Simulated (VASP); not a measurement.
## Dynamics of In2HgTe4 at finite temperature

Wanted: temperature and structure of In2HgTe4 along a short trajectory. The start is a cell from a database of measured crystal structures.

Method: PBEsol; plane waves and PAW (Hg, Te, In), in VASP 6.6.1.

### 1. Starting point

Symmetry: I-4, No. 82, tetragonal system. The conventional cell has a = 6.186 Å, b = 6.186 Å, c = 12.370 Å, α = 90.00°, β = 90.00°, γ = 90.00°. Hg has 4 Te at 2.76 Å nearest. Nearest to Te lie 2 In at 2.76 Å and 1 Hg at 2.76 Å. Nearest to In lie 4 Te at 2.76 Å. Nearest to In lie 4 Te at 2.76 Å. Farther neighbours and most contacts between anions are not listed.

As a file:

```cif
data_structure
_symmetry_space_group_name_H-M 'P 1'
_symmetry_Int_Tables_number 1
_cell_length_a 7.5755
_cell_length_b 7.5755
_cell_length_c 7.5755
_cell_angle_alpha 131.805
_cell_angle_beta 131.805
_cell_angle_gamma 70.538
_cell_volume 236.68
loop_
_atom_site_label
_atom_site_type_symbol
_atom_site_fract_x
_atom_site_fract_y
_atom_site_fract_z
_atom_site_occupancy
Hg1 Hg 0.00000 0.00000 0.00000 1
Te2 Te 0.13500 0.63500 0.04000 1
Te3 Te 0.90500 0.86500 0.50000 1
Te4 Te 0.59500 0.09500 0.96000 1
Te5 Te 0.36500 0.40500 0.50000 1
In6 In 0.50000 0.50000 0.00000 1
In7 In 0.75000 0.25000 0.50000 1
```

### 2. Relax the host

The later steps need the crystal at this functional's own lattice; a raised cutoff keeps the stress reliable while the cell changes.

File INCAR:

```
SYSTEM = In2HgTe4
PREC = Accurate
ENCUT = 350
EDIFF = 1E-06
NELM = 120
ISMEAR = 0
SIGMA = 0.1
LREAL = .FALSE.
ALGO = Normal
GGA = PS
NBANDS = 28
LORBIT = 11
LWAVE = .FALSE.
LCHARG = .FALSE.
KPAR = 4
IBRION = 2
NSW = 40
ISIF = 3
EDIFFG = -0.02
POTIM = 0.4
```

File POSCAR:

```
In2HgTe4
1.0
   -3.0930000000      3.0930000000      6.1850000000
    3.0930000000     -3.0930000000      6.1850000000
    3.0930000000      3.0930000000     -6.1850000000
Hg Te In
1 4 2
Direct
    0.0000000000      0.0000000000      0.0000000000
    0.1350000000      0.6350000000      0.0400000000
    0.9050000000      0.8650000000      0.5000000000
    0.5950000000      0.0950000000      0.9600000000
    0.3650000000      0.4050000000      0.5000000000
    0.5000000000      0.5000000000      0.0000000000
    0.7500000000      0.2500000000      0.5000000000
```

File KPOINTS:

```
Automatic mesh
0
Gamma
4 4 4
0 0 0
```

PAW data sets: Hg, Te and In (PBE family, release 64).

Run with:

```bash
$ mpirun -np 4 vasp_std
```

Output:

```text
[banner, memory and clock lines left out]
running    4 mpi-ranks, on    1 nodes
 distrk:  each k-point on    1 cores,    4 groups
 distr:  one band on    1 cores,    1 groups

 POSCAR found type information on POSCAR HgTeIn
 POSCAR found :  3 types and       7 ions
|                                                                             |
|               ----> ADVICE to this user running VASP <----                  |
|                                                                             |
|     You enforced a specific xc type in the INCAR file but a different       |
|     [... a line on the potential file left out ...]
|     I HOPE YOU KNOW WHAT YOU ARE DOING!                                     |
|                                                                             |

 LDA part: xc-table for (Slater+PW92), standard interpolation
 POSCAR, INCAR and KPOINTS ok, starting setup
 FFT: planning ... GRIDC
 FFT: planning ... GRID_SOFT
 FFT: planning ... GRID
 WAVECAR not read
 entering main loop
       N       E                     dE             d eps       ncg     rms          rms(c)
DAV:   1     0.186467621804E+03    0.18647E+03   -0.12802E+04   784   0.885E+02
DAV:   2    -0.100355185109E+02   -0.19650E+03   -0.19206E+03   960   0.192E+02
DAV:   3    -0.226902391413E+02   -0.12655E+02   -0.12590E+02   968   0.519E+01
DAV:   4    -0.229145767904E+02   -0.22434E+00   -0.22418E+00  1052   0.708E+00
DAV:   5    -0.229166716100E+02   -0.20948E-02   -0.20947E-02   960   0.761E-01    0.127E+01
DAV:   6    -0.222595289776E+02    0.65714E+00   -0.12735E+00   884   0.127E+01    0.960E+00
DAV:   7    -0.221915116886E+02    0.68017E-01   -0.89921E-01   888   0.454E+00    0.298E+00
DAV:   8    -0.221756494449E+02    0.15862E-01   -0.13958E-01   856   0.349E+00    0.119E+00
DAV:   9    -0.221756456722E+02    0.37728E-05   -0.12876E-02   864   0.116E+00    0.408E-01
DAV:  10    -0.221753136267E+02    0.33205E-03   -0.18447E-03   968   0.343E-01    0.115E-01
DAV:  11    -0.221753770354E+02   -0.63409E-04   -0.14636E-03   884   0.297E-01    0.102E-01
DAV:  12    -0.221753553909E+02    0.21644E-04   -0.19388E-04   872   0.115E-01    0.797E-02
DAV:  13    -0.221753468770E+02    0.85139E-05   -0.22276E-05   924   0.243E-02    0.397E-02
DAV:  14    -0.221753355282E+02    0.11349E-04   -0.58107E-05   880   0.716E-02    0.587E-03
DAV:  15    -0.221753367056E+02   -0.11774E-05   -0.10358E-05   864   0.157E-02    0.137E-02
DAV:  16    -0.221753369555E+02   -0.24989E-06   -0.14639E-07   484   0.216E-03
   1 F= -.22175337E+02 E0= -.22175337E+02  d E =-.221753E+02
 curvature:   0.00 expect dE= 0.000E+00 dE for cont linesearch  0.000E+00
 trial: gam= 0.00000 g(F)=  0.595E-01 g(S)=  0.295E+00 ort = 0.000E+00 (trialstep = 0.100E+01)
 search vector abs. value=  0.354E+00
 bond charge predicted
       N       E                     dE             d eps       ncg     rms          rms(c)
DAV:   1    -0.233125354009E+02   -0.11372E+01   -0.22424E+01   808   0.339E+01    0.934E+00
DAV:   2    -0.224691021319E+02    0.84343E+00   -0.22661E+00   844   0.138E+01    0.315E+00
DAV:   3    -0.223517347660E+02    0.11737E+00   -0.34280E-01   856   0.333E+00    0.316E+00
DAV:   4    -0.223145534037E+02    0.37181E-01   -0.49911E-02   844   0.118E+00    0.546E-01
DAV:   5    -0.223074121290E+02    0.71413E-02   -0.22183E-02   892   0.109E+00    0.576E-01
DAV:   6    -0.223075760550E+02   -0.16393E-03   -0.14868E-03   872   0.237E-01    0.597E-01
DAV:   7    -0.223075600095E+02    0.16045E-04   -0.32374E-05  1136   0.335E-02    0.653E-01
DAV:   8    -0.223075741037E+02   -0.14094E-04   -0.49810E-04   816   0.119E-01    0.502E-01
DAV:   9    -0.223075271325E+02    0.46971E-04   -0.10348E-04   876   0.491E-02    0.390E-01
DAV:  10    -0.223074985958E+02    0.28537E-04   -0.21592E-05   912   0.255E-02    0.315E-01
DAV:  11    -0.223074503689E+02    0.48227E-04   -0.68301E-05   948   0.628E-02    0.119E-01
DAV:  12    -0.223074420972E+02    0.82717E-05   -0.54285E-05   908   0.415E-02    0.233E-02
DAV:  13    -0.223074426276E+02   -0.53037E-06   -0.55312E-06   812   0.131E-02
   2 F= -.22307443E+02 E0= -.22307440E+02  d E =-.132106E+00
 trial-energy change:   -0.132106  1 .order   -0.141254   -0.354493    0.071986
 step:   0.8115(harm=  0.8312)  dis= 0.01199  next Energy=   -22.314288 (dE=-0.139E+00)
 bond charge predicted
       N       E                     dE             d eps       ncg     rms          rms(c)
DAV:   1    -0.223508336832E+02   -0.43392E-01   -0.80016E-01   816   0.614E+00    0.148E+00
DAV:   2    -0.223191825018E+02    0.31651E-01   -0.89278E-02   848   0.291E+00    0.428E-01
DAV:   3    -0.223152075673E+02    0.39749E-02   -0.16615E-02   828   0.719E-01    0.497E-01
DAV:   4    -0.223144685137E+02    0.73905E-03   -0.30546E-03   860   0.466E-01    0.120E-01
DAV:   5    -0.223141354315E+02    0.33308E-03   -0.11626E-03   856   0.305E-01    0.926E-02
DAV:   6    -0.223141351983E+02    0.23319E-06   -0.13832E-04   896   0.598E-02    0.957E-02
DAV:   7    -0.223141370706E+02   -0.18723E-05   -0.84165E-06   844   0.196E-02    0.506E-02
DAV:   8    -0.223141341662E+02    0.29044E-05   -0.90424E-06   852   0.195E-02    0.285E-02
DAV:   9    -0.223141341668E+02   -0.63619E-09   -0.13417E-06   504   0.707E-03
   3 F= -.22314134E+02 E0= -.22314133E+02  d E =-.138797E+00
 curvature:  -0.41 expect dE=-0.316E-02 dE for cont linesearch -0.696E-05
 ZBRENT: interpolating
 opt :   0.7953  next Energy=   -22.314141 (dE=-0.139E+00)
 bond charge predicted
       N       E                     dE             d eps       ncg     rms          rms(c)
DAV:   1    -0.223143719565E+02   -0.23779E-03   -0.58792E-03   816   0.530E-01    0.130E-01
DAV:   2    -0.223141132386E+02    0.25872E-03   -0.71327E-04   856   0.254E-01    0.417E-02
DAV:   3    -0.223140829167E+02    0.30322E-04   -0.12628E-04   868   0.629E-02    0.467E-02
DAV:   4    -0.223140789513E+02    0.39654E-05   -0.23305E-05   884   0.395E-02    0.102E-02
DAV:   5    -0.223140766942E+02    0.22571E-05   -0.97794E-06   840   0.279E-02    0.845E-03
DAV:   6    -0.223140766988E+02   -0.46589E-08   -0.95337E-07   424   0.512E-03
   4 F= -.22314077E+02 E0= -.22314076E+02  d E =-.138740E+00
 curvature:  -0.40 expect dE=-0.291E-02 dE for cont linesearch -0.478E-04
 ZBRENT: accuracy reached
 trial: gam= 0.00206 g(F)=  0.652E-02 g(S)=  0.702E-03 ort = 0.649E-02 (trialstep = 0.959E+00)
 search vector abs. value=  0.725E-02
 bond charge predicted
       N       E                     dE             d eps       ncg     rms          rms(c)
DAV:   1    -0.223219902083E+02   -0.79135E-02   -0.16214E-01   784   0.205E+00    0.337E-01
DAV:   2    -0.223210074379E+02    0.98277E-03   -0.93145E-03   900   0.682E-01    0.908E-02
DAV:   3    -0.223207886676E+02    0.21877E-03   -0.84377E-04   916   0.159E-01    0.848E-02
DAV:   4    -0.223207432870E+02    0.45381E-04   -0.86586E-05   916   0.629E-02    0.300E-02
DAV:   5    -0.223207326033E+02    0.10684E-04   -0.40496E-05   904   0.398E-02    0.247E-02
DAV:   6    -0.223207327115E+02   -0.10814E-06   -0.39478E-06   824   0.112E-02
   5 F= -.22320733E+02 E0= -.22320732E+02  d E =-.665601E-02
 ZBRENT: can't locate minimum, use default step
 trial-energy change:   -0.006656  1 .order   -0.006659   -0.006935   -0.006383
 step:   3.8362(harm= 12.0607)  dis= 0.02200  next Energy=   -22.357680 (dE=-0.436E-01)
 bond charge predicted
       N       E                     dE             d eps       ncg     rms          rms(c)
DAV:   1    -0.223486239293E+02   -0.27891E-01   -0.14649E+00   784   0.616E+00    0.100E+00
DAV:   2    -0.223397634155E+02    0.88605E-02   -0.84626E-02   896   0.207E+00    0.267E-01
DAV:   3    -0.223378115929E+02    0.19518E-02   -0.78054E-03   916   0.484E-01    0.251E-01
DAV:   4    -0.223374108782E+02    0.40071E-03   -0.79044E-04   912   0.196E-01    0.884E-02
DAV:   5    -0.223373101507E+02    0.10073E-03   -0.35302E-04   896   0.118E-01    0.727E-02
DAV:   6    -0.223373111808E+02   -0.10301E-05   -0.36222E-05   892   0.339E-02    0.448E-02
DAV:   7    -0.223373114641E+02   -0.28332E-06   -0.48485E-06   876   0.137E-02
   6 F= -.22337311E+02 E0= -.22337310E+02  d E =-.232348E-01
 curvature:  -2.73 expect dE=-0.964E-02 dE for cont linesearch -0.898E-02
 ZBRENT: increasing intervall
 opt :   9.5906  next Energy=   -22.355245 (dE=-0.412E-01)
 bond charge predicted
       N       E                     dE             d eps       ncg     rms          rms(c)
DAV:   1    -0.223998675495E+02   -0.62556E-01   -0.58892E+00   784   0.124E+01    0.197E+00
DAV:   2    -0.223637541985E+02    0.36113E-01   -0.34584E-01   904   0.423E+00    0.532E-01
DAV:   3    -0.223560644940E+02    0.76897E-02   -0.32891E-02   900   0.988E-01    0.507E-01
DAV:   4    -0.223545446722E+02    0.15198E-02   -0.33501E-03   912   0.421E-01    0.181E-01
DAV:   5    -0.223541399752E+02    0.40470E-03   -0.13898E-03   896   0.239E-01    0.145E-01
DAV:   6    -0.223541431783E+02   -0.32031E-05   -0.15659E-04   896   0.716E-02    0.865E-02
DAV:   7    -0.223541456463E+02   -0.24680E-05   -0.19901E-05   968   0.278E-02    0.142E-02
DAV:   8    -0.223541446678E+02    0.97848E-06   -0.18841E-06   492   0.826E-03
   7 F= -.22354145E+02 E0= -.22354142E+02  d E =-.400680E-01
 curvature:  -5.44 expect dE=-0.942E-02 dE for cont linesearch -0.641E-03
 ZBRENT: extrapolating
 opt :  10.9321  next Energy=   -22.354764 (dE=-0.407E-01)
 bond charge predicted
       N       E                     dE             d eps       ncg     rms          rms(c)
DAV:   1    -0.223571800435E+02   -0.30344E-02   -0.31765E-01   784   0.288E+00    0.471E-01
DAV:   2    -0.223552460711E+02    0.19340E-02   -0.18444E-02   912   0.960E-01    0.127E-01
DAV:   3    -0.223548083313E+02    0.43774E-03   -0.16522E-03   912   0.224E-01    0.121E-01
DAV:   4    -0.223547191540E+02    0.89177E-04   -0.17391E-04   904   0.895E-02    0.445E-02
DAV:   5    -0.223546983260E+02    0.20828E-04   -0.80907E-05   916   0.576E-02    0.356E-02
DAV:   6    -0.223546986826E+02   -0.35658E-06   -0.83798E-06   868   0.162E-02
   8 F= -.22354699E+02 E0= -.22354696E+02  d E =-.406220E-01
 curvature:  -5.26 expect dE=-0.113E-01 dE for cont linesearch -0.625E-05
 trial: gam= 0.31468 g(F)=  0.163E-02 g(S)=  0.516E-03 ort =-0.928E-04 (trialstep = 0.295E+01)
 search vector abs. value=  0.281E-02
 bond charge predicted
       N       E                     dE             d eps       ncg     rms          rms(c)
DAV:   1    -0.223593376893E+02   -0.46394E-02   -0.51445E-01   788   0.382E+00    0.691E-01
DAV:   2    -0.223571167418E+02    0.22209E-02   -0.38238E-02   928   0.132E+00    0.242E-01
DAV:   3    -0.223564526390E+02    0.66410E-03   -0.25259E-03   888   0.282E-01    0.221E-01
DAV:   4    -0.223562270144E+02    0.22562E-03   -0.35016E-04   876   0.102E-01    0.453E-02
DAV:   5    -0.223561710570E+02    0.55957E-04   -0.14200E-04   936   0.880E-02    0.478E-02
DAV:   6    -0.223561716290E+02   -0.57197E-06   -0.10714E-05   872   0.180E-02    0.510E-02
DAV:   7    -0.223561716683E+02   -0.39367E-07   -0.19383E-07   476   0.266E-03
   9 F= -.22356172E+02 E0= -.22356164E+02  d E =-.147299E-02
 trial-energy change:   -0.001473  1 .order   -0.001563   -0.006260    0.003134
 step:   1.9299(harm=  1.9681)  dis= 0.00882  next Energy=   -22.356719 (dE=-0.202E-02)
 bond charge predicted
       N       E                     dE             d eps       ncg     rms          rms(c)
DAV:   1    -0.223570743512E+02   -0.90272E-03   -0.62023E-02   796   0.132E+00    0.265E-01
DAV:   2    -0.223568103296E+02    0.26402E-03   -0.45226E-03   920   0.461E-01    0.710E-02
DAV:   3    -0.223567377323E+02    0.72597E-04   -0.31769E-04   896   0.100E-01    0.658E-02
DAV:   4    -0.223567213021E+02    0.16430E-04   -0.38207E-05   876   0.358E-02    0.156E-02
DAV:   5    -0.223567191256E+02    0.21765E-05   -0.14697E-05   900   0.277E-02    0.157E-02
DAV:   6    -0.223567191898E+02   -0.64212E-07   -0.10547E-06   468   0.591E-03
  10 F= -.22356719E+02 E0= -.22356714E+02  d E =-.202051E-02
 curvature:  -1.30 expect dE=-0.189E-02 dE for cont linesearch -0.218E-06
 trial: gam= 0.64203 g(F)=  0.407E-03 g(S)=  0.105E-02 ort = 0.217E-04 (trialstep = 0.275E+01)
 search vector abs. value=  0.264E-02
 bond charge predicted
       N       E                     dE             d eps       ncg     rms          rms(c)
DAV:   1    -0.223717030366E+02   -0.14984E-01   -0.63383E-01   792   0.467E+00    0.832E-01
DAV:   2    -0.223602806698E+02    0.11422E-01   -0.49654E-02   908   0.190E+00    0.328E-01
DAV:   3    -0.223585249079E+02    0.17558E-02   -0.61745E-03   880   0.430E-01    0.313E-01
DAV:   4    -0.223580656871E+02    0.45922E-03   -0.11104E-03   920   0.233E-01    0.665E-02
DAV:   5    -0.223579822702E+02    0.83417E-04   -0.37965E-04   868   0.166E-01    0.691E-02
DAV:   6    -0.223579833481E+02   -0.10780E-05   -0.37247E-05   912   0.320E-02    0.673E-02
DAV:   7    -0.223579837651E+02   -0.41692E-06   -0.50865E-06   840   0.162E-02
  11 F= -.22357984E+02 E0= -.22357978E+02  d E =-.126458E-02
 trial-energy change:   -0.001265  1 .order   -0.001358   -0.004037    0.001321
 step:   2.0148(harm=  2.0712)  dis= 0.00837  next Energy=   -22.358162 (dE=-0.144E-02)
 bond charge predicted
       N       E                     dE             d eps       ncg     rms          rms(c)
DAV:   1    -0.223591525273E+02   -0.11692E-02   -0.45084E-02   792   0.126E+00    0.226E-01
DAV:   2    -0.223583734923E+02    0.77904E-03   -0.34329E-03   904   0.490E-01    0.901E-02
DAV:   3    -0.223582461292E+02    0.12736E-03   -0.39932E-04   884   0.111E-01    0.848E-02
DAV:   4    -0.223582069035E+02    0.39226E-04   -0.70554E-05   920   0.543E-02    0.177E-02
DAV:   5    -0.223582005578E+02    0.63457E-05   -0.27264E-05   864   0.434E-02    0.187E-02
DAV:   6    -0.223582007034E+02   -0.14557E-06   -0.26675E-06   692   0.875E-03
  12 F= -.22358201E+02 E0= -.22358195E+02  d E =-.148151E-02
 curvature:  -1.85 expect dE=-0.149E-03 dE for cont linesearch -0.442E-09
 trial: gam= 0.08339 g(F)=  0.421E-04 g(S)=  0.387E-04 ort =-0.794E-06 (trialstep = 0.260E+01)
 search vector abs. value=  0.991E-04
 reached required accuracy - stopping structural energy minimisation
```

The job ended after 3.5 min (4 MPI ranks of AMD EPYC 7R43, shared host; peak memory 1.4 GiB).

The logs omit lines about the potential files and the build; timing stands in the text.

(Part 1 of 4 ends here.)

[Lines on the potential files, build, host, timing and source positions are cut from VASP's logs without a mark.]

[Logs are printed without paths, hosts, clocks, repeated set-up lines and the standing remarks that a program may print on its own settings, such as how far it seeks lower states.]

[Hosts, paths, dates, database ids (printed as entryN), source tags and the programs' standing remarks are cut or masked in the printed files.]

[Runs that stopped without an error message from VASP are left out.]
